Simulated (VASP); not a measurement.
# TiAgHg2 (P4/mmm) in VASP: further runs

Runs on TiAgHg2. Level: PBEsol. Tasks: single point.

Everything below comes from runs of VASP 6.6.1. Logs are shortened: lines on timing, memory, paths and dates and some standing lists are left out, and cuts for length are marked.

## 1. The cell of the first run

The structure is tetragonal, space group P4/mmm (No. 123). Conventional cell: a = 4.150 Å, b = 4.150 Å, c = 4.019 Å, α = 90.00°, β = 90.00°, γ = 90.00°. Ti (site symmetry 4/mmm) has 8 Hg at 2.89 Å and 4 Ag at 2.93 Å within 3.8 Å. Within 3.8 Å of Ag (site symmetry 4/mmm) lie 8 Hg at 2.89 Å and 4 Ti at 2.93 Å. Hg (site symmetry mmm) has 4 Ti at 2.89 Å and 4 Ag at 2.89 Å and 4 Hg at 2.93 Å within 3.8 Å.

## 2. Single point, PBEsol (zz strain of -1 %)

The input, INCAR:

```
SYSTEM = TiAgHg2
  PREC = Accurate
  ENCUT = 520
  EDIFF = 1E-6
  ISMEAR = -1
  SIGMA = 0.03
  LREAL = .False.
  LASPH = .True.
  NELM = 100
  ALGO = Normal
  ISIF = 2
  LWAVE = .False.
  LCHARG = .True.
  GGA = PS
  LELF = .True.
  LVHAR = .True.
  NBANDS = 32
```

The input, KPOINTS:

```
regular mesh
0
Gamma
  8 8 8
  0 0 0
```

The input, POSCAR:

```
TiAgHg2
1.0
    4.1500000000      0.0000000000      0.0000000000
    0.0000000000      4.1500000000      0.0000000000
    0.0000000000      0.0000000000      4.0194000000
Ti Ag Hg
1 1 2
Direct
    0.5000000000      0.5000000000      0.0000000000
    0.0000000000      0.0000000000      0.0000000000
    0.0000000000      0.5000000000      0.5000000000
    0.5000000000      0.0000000000      0.5000000000
```

Potentials or basis: VASP PAW PBE potentials, release 64 (Ti_sv, Ag, Hg).

On the command line:

```sh
> cat potpaw_PBE.64/Ti_sv/POTCAR potpaw_PBE.64/Ag/POTCAR potpaw_PBE.64/Hg/POTCAR > POTCAR
> mpirun -np 1 vasp_std > vasp.out
```

OUTCAR:

```text
SYSTEM = TiAgHg2
   PREC = Accurate
   ENCUT = 520
   EDIFF = 1E-6
   ISMEAR = -1
   LREAL = .False.
   LASPH = .True.
   NELM = 100
   ISIF = 2
   GGA = PS

 ion  position               nearest neighbor table
   1  0.500  0.500  0.000-   3 2.89   4 2.89   3 2.89   4 2.89   4 2.89   4 2.89   3 2.89   3 2.89
                             2 2.93   2 2.93   2 2.93   2 2.93
   2  0.000  0.000  0.000-   3 2.89   4 2.89   3 2.89   4 2.89   3 2.89   3 2.89   4 2.89   4 2.89
                             1 2.93   1 2.93   1 2.93   1 2.93
   3  0.000  0.500  0.500-   1 2.89   2 2.89   1 2.89   2 2.89   2 2.89   2 2.89   1 2.89   1 2.89
                             4 2.93   4 2.93   4 2.93   4 2.93
   4  0.500  0.000  0.500-   1 2.89   2 2.89   1 2.89   2 2.89   1 2.89   1 2.89   2 2.89   2 2.89
                             3 2.93   3 2.93   3 2.93   3 2.93

  LATTYP: Found a simple tetragonal cell.
 ALAT       =     4.1500000000
 C/A-ratio  =     0.9685301205

  Lattice vectors:

 A1 = (   4.1500000000,   0.0000000000,   0.0000000000)
 A2 = (   0.0000000000,   4.1500000000,   0.0000000000)
 A3 = (   0.0000000000,   0.0000000000,   4.0194000000)

Analysis of symmetry for initial positions (statically):
=====================================================================
 Subroutine PRICEL returns:
 Original cell was already a primitive cell.

 Routine SETGRP: Setting up the symmetry group for a
 simple tetragonal supercell.

 Subroutine GETGRP returns: Found 16 space group operations
 (whereof 16 operations were pure point group operations)
 out of a pool of 16 trial point group operations.

The static configuration has the point symmetry D_4h.

Analysis of symmetry for dynamics (positions and initial velocities):
=====================================================================
 Subroutine PRICEL returns:
 Original cell was already a primitive cell.

 Routine SETGRP: Setting up the symmetry group for a
 simple tetragonal supercell.

 Subroutine GETGRP returns: Found 16 space group operations
 (whereof 16 operations were pure point group operations)
 out of a pool of 16 trial point group operations.

The dynamic configuration has the point symmetry D_4h.

 Subroutine INISYM returns: Found 16 space group operations
 (whereof 16 operations are pure point group operations),
 and found     1 'primitive' translations

----------------------------------------------------------------------------------------

                                     Primitive cell

  volume of cell :      69.2241

  direct lattice vectors                    reciprocal lattice vectors
     4.150000000  0.000000000  0.000000000     0.240963855  0.000000000  0.000000000
     0.000000000  4.150000000  0.000000000     0.000000000  0.240963855  0.000000000
     0.000000000  0.000000000  4.019400000     0.000000000  0.000000000  0.248793352

  length of vectors
     4.150000000  4.150000000  4.019400000     0.240963855  0.240963855  0.248793352

  position of ions in fractional coordinates (direct lattice)
     0.500000000  0.500000000  0.000000000
     0.000000000  0.000000000  0.000000000
     0.000000000  0.500000000  0.500000000
     0.500000000  0.000000000  0.500000000

  ion indices of the primitive-cell ions
   primitive index   ion index
                 1           1
                 2           2
                 3           3
                 4           4

----------------------------------------------------------------------------------------

 KPOINTS: regular mesh

Automatic generation of k-mesh.
 Grid dimensions read from file:
 generate k-points for:    8    8    8

 Generating k-lattice:

  Cartesian coordinates                     Fractional coordinates (reciprocal lattice)
     0.030120482  0.000000000  0.000000000     0.125000000  0.000000000  0.000000000
     0.000000000  0.030120482  0.000000000     0.000000000  0.125000000  0.000000000
     0.000000000  0.000000000  0.031099169     0.000000000  0.000000000  0.125000000

  Length of vectors
     0.030120482  0.030120482  0.031099169

  Shift w.r.t. Gamma in fractional coordinates (k-lattice)
     0.000000000  0.000000000  0.000000000

 Subroutine IBZKPT returns following result:
 ===========================================

 Found     75 irreducible k-points:

 Following reciprocal coordinates:
            Coordinates               Weight
  0.000000  0.000000  0.000000      1.000000
  0.125000  0.000000  0.000000      4.000000
  0.250000  0.000000  0.000000      4.000000
  0.375000  0.000000  0.000000      4.000000
  0.500000  0.000000  0.000000      2.000000
  0.125000  0.125000  0.000000      4.000000
[... 16 lines left out ...]
  0.375000  0.125000  0.125000     16.000000
  0.500000  0.125000  0.125000      8.000000
 [... further k-points ...]
   k-points           NKPTS =     75   k-points in BZ     NKDIM =     75   number of bands    NBANDS=     32
   number of dos      NEDOS =    301   number of ions     NIONS =      4
   total plane-waves  NPLWV =  30720
   dimension x,y,z NGX =    32 NGY =   32 NGZ =   30
   dimension x,y,z NGXF=    64 NGYF=   64 NGZF=   60
   ions per type =               1   1   2
   NGX,Y,Z   is equivalent  to a cutoff of  12.82, 12.82, 12.41 a.u.
   NGXF,Y,Z  is equivalent  to a cutoff of  25.64, 25.64, 24.82 a.u.
 SYSTEM =  TiAgHg2
   PREC   = accura    normal or accurate (medium, high low for compatibility)
   ISTART =      0    job   : 0-new  1-cont  2-samecut
   ICHARG =      2    charge: 1-file 2-atom 10-const
   ISPIN  =      1    spin polarized calculation?
   LNONCOLLINEAR =      F non collinear calculations
   LSORBIT =      F    spin-orbit coupling
   LASPH  =      T    aspherical Exc in radial PAW
   ENCUT  =  520.0 eV  38.22 Ry    6.18 a.u.   7.72  7.72  7.47*2*pi/ulx,y,z
   NELM   =    100;   NELMIN=  2; NELMDL= -5     # of ELM steps
   EDIFF  = 0.1E-05   stopping-criterion for ELM
   LREAL  =      F    real-space projection
   EDIFFG = 0.1E-04   stopping-criterion for IOM
   NSW    =      0    number of steps for IOM
   IBRION =     -1    ionic relax: 0-MD 1-quasi-New 2-CG
   NFREE  =      0    steps in history (QN), initial steepest desc. (CG)
   ISIF   =      2    stress and relaxation
   ISYM   =      2    0-nonsym 1-usesym 2-fastsym
   POTIM  = 0.5000    time-step for ionic-motion
   TEBEG  =    0.0;   TEEND  =   0.0 temperature during run
   PSTRESS=    0.0 pullay stress
   NELECT =      47.0000    total number of electrons
   NUPDOWN=      -1.0000    fix difference up-down
   EMIN   =  10.00;   EMAX   =-10.00  energy-range for DOS
   EFERMI =   0.00;   METHOD = LEGACY
   ISMEAR =    -1;   SIGMA  =   0.03  broadening in eV -4-tet -1-fermi 0-gaus
   EFERMI_NEDOS =   21; number of points for ismear=-14 and -15
   IALGO  =     38    algorithm
   IMIX   =      4    mixing-type and parameters
     AMIX     =   0.40;   BMIX     =  1.00
     AMIX_MAG =   1.60;   BMIX_MAG =  1.00
  volume/ion in A,a.u.               =      17.31       116.79
  Fermi-wavevector in a.u.,A,eV,Ry     =   1.438870  2.719071 28.168790  2.070348
  Thomas-Fermi vector in A             =   2.557789
   LORBIT       =      0    0 simple, 1 ext, 2 COOP (PROOUT), +10 PAW based schemes
   GGA     = PS    functional components
   LHFCALC =     F    Hartree Fock is set to
   AEXX    =    0.0000 exact exchange contribution
   IVDW    =     0    specifies the selected vdW correction
   LEPSILON=     F    determine dielectric tensor
   LRPA    =     F    only Hartree local field effects (RPA)
 non-spin polarized calculation
  energy-cutoff  :      520.00
  volume of cell :       69.22
 maximum number of plane-waves:      1880
 NGX is ok and might be reduce to    32
   NGX = 15   NGY = 15   NGZ = 15

 number of electron      47.0000003 magnetization

 Free energy of the ion-electron system (eV)
  ---------------------------------------------------
  ext. energy  EPLUGINS =         0.00000000
  ---------------------------------------------------
  free energy    TOTEN  =       -12.48304013 eV

  energy without entropy =      -12.46814653  energy(sigma->0) =      -12.47559333

 E-fermi :   6.8624     XC(G=0): -12.4141

 val. band max:        6.8568334964   @ k =   0.3750   0.0000   0.5000
 cond. band min:       6.8650398988   @ k =   0.3750   0.3750   0.2500
 fundamental gap:      0.0082064024
 Fermi energy:         6.8624336041

 k-point     1 :       0.0000    0.0000    0.0000
  band No.  band energies     occupation
      1     -50.1637      2.00000
      2     -26.5514      2.00000
      3     -26.5514      2.00000
      4     -26.4903      2.00000
      5      -3.1448      2.00000
      6      -2.0490      2.00000
[... 24 lines left out ...]
     31      14.3087      0.00000
     32      15.5978      0.00000

 k-point     2 :       0.1250    0.0000    0.0000
  band No.  band energies     occupation
      1     -50.1636      2.00000
      2     -26.5532      2.00000
      3     -26.5515      2.00000
      4     -26.4905      2.00000
      5      -2.9729      2.00000
      6      -1.9596      2.00000
[... 24 lines left out ...]
     31      14.7560      0.00000
     32      15.3570      0.00000

 k-point     3 :       0.2500    0.0000    0.0000
  band No.  band energies     occupation
      1     -50.1635      2.00000
      2     -26.5577      2.00000
      3     -26.5517      2.00000
      4     -26.4911      2.00000
      5      -2.4752      2.00000
      6      -1.7094      2.00000
[... 24 lines left out ...]
     31      14.4890      0.00000
     32      14.9491      0.00000

 k-point     4 :       0.3750    0.0000    0.0000
  band No.  band energies     occupation
      1     -50.1633      2.00000
      2     -26.5621      2.00000
      3     -26.5520      2.00000
      4     -26.4917      2.00000
      5      -1.7565      2.00000
      6      -1.3534      2.00000
[... 654 lines left out ...]
     31      14.3122      0.00000
     32      14.9584      0.00000

 k-point    23 :       0.3750    0.1250    0.1250
  band No.  band energies     occupation
      1     -50.1631      2.00000
      2     -26.5615      2.00000
      3     -26.5536      2.00000
      4     -26.4939      2.00000
      5      -1.7500      2.00000
      6      -1.3192      2.00000
[... 24 lines left out ...]
     31      14.2466      0.00000
     32      15.0534      0.00000

 k-point    24 :       0.5000    0.1250    0.1250
  band No.  band energies     occupation
      1     -50.1631      2.00000
      2     -26.5631      2.00000
      3     -26.5536      2.00000
      4     -26.4940      2.00000
      5      -1.3336      2.00000
      6      -1.1627      2.00000
[... 24 lines left out ...]
     31      14.2546      0.00000
     32      15.1644      0.00000

 [... further k-points ...]

------------------------ aborting loop because EDIFF is reached ----------------------------------------

  FORCE on cell =-STRESS in cart. coord.  units (eV):
  Direction    XX          YY          ZZ          XY          YZ          ZX
  --------------------------------------------------------------------------------------
  -------------------------------------------------------------------------------------
  Total        4.3697459      4.3697459      3.7456546      0.0000000      0.0000000      0.0000000
  in kB      101.1368324    101.1368324     86.6923731      0.0000000      0.0000000      0.0000000
  external PRESSURE =      96.3220126 kB  Pullay stress =       0.0000000 kB

 VOLUME and BASIS-vectors are now :
 -----------------------------------------------------------------------------
  energy-cutoff  :      520.00
  volume of cell :       69.22
      direct lattice vectors                 reciprocal lattice vectors
     4.150000000  0.000000000  0.000000000     0.240963855  0.000000000  0.000000000
     0.000000000  4.150000000  0.000000000     0.000000000  0.240963855  0.000000000
     0.000000000  0.000000000  4.019400000     0.000000000  0.000000000  0.248793352

 POSITION                                       TOTAL-FORCE (eV/Angst)
 -----------------------------------------------------------------------------------
      2.07500      2.07500      0.00000         0.000000      0.000000      0.000000
      0.00000      0.00000      0.00000         0.000000      0.000000      0.000000
      0.00000      2.07500      2.00970         0.000000      0.000000      0.000000
      2.07500      0.00000      2.00970         0.000000      0.000000      0.000000
 -----------------------------------------------------------------------------------
    total drift:                                0.000000     -0.000000     -0.000000

  FREE ENERGIE OF THE ION-ELECTRON SYSTEM (eV)
  ---------------------------------------------------
  free  energy   TOTEN  =       -12.4830401307 eV

  energy  without entropy=      -12.4681465302  energy(sigma->0) =      -12.47559333
```

Wall time 2.6 min (1 thread of Oxide Virtual Turin-like, shared host); peak memory 0.27 GiB.

What came out:

- Free energy: -12.4830 eV
- Pressure: 9.6 GPa
- Band gap on the k mesh: zero (an odd number of electrons rules out a gap without spin polarisation)

Levels at points of the mesh, in eV from the Fermi level:
| k point | band 21 | band 22 | band 23 | band 24 | band 25 | band 26 |
| --- | --- | --- | --- | --- | --- | --- |
| (0.00, 0.00, 0.00) | -0.21 | 0.09 | 0.09 | 0.40 | 0.71 | 1.49 |
| (0.50, 0.00, 0.00) | -3.80 | -0.23 | -0.15 | 0.05 | 0.90 | 1.43 |
| (0.50, 0.50, 0.00) | -3.36 | -3.36 | -2.95 | 0.22 | 0.22 | 0.92 |
| (0.00, 0.00, 0.50) | -4.20 | -0.43 | -0.43 | 0.09 | 1.06 | 1.40 |
| (0.50, 0.00, 0.50) | -2.70 | -2.35 | -1.49 | 0.06 | 0.34 | 1.06 |
| (0.50, 0.50, 0.50) | -1.83 | -1.57 | -1.57 | -1.28 | -1.28 | -0.26 |

Caveat: the cell differs from its parent crystal (zz strain of -1 %); the cell stands under pressure; the PAW data sets were made with another functional, which shifts forces and pressure a little; spin-orbit coupling is left out, which moves the levels of the heavy elements.

[end of part 1 of 2]
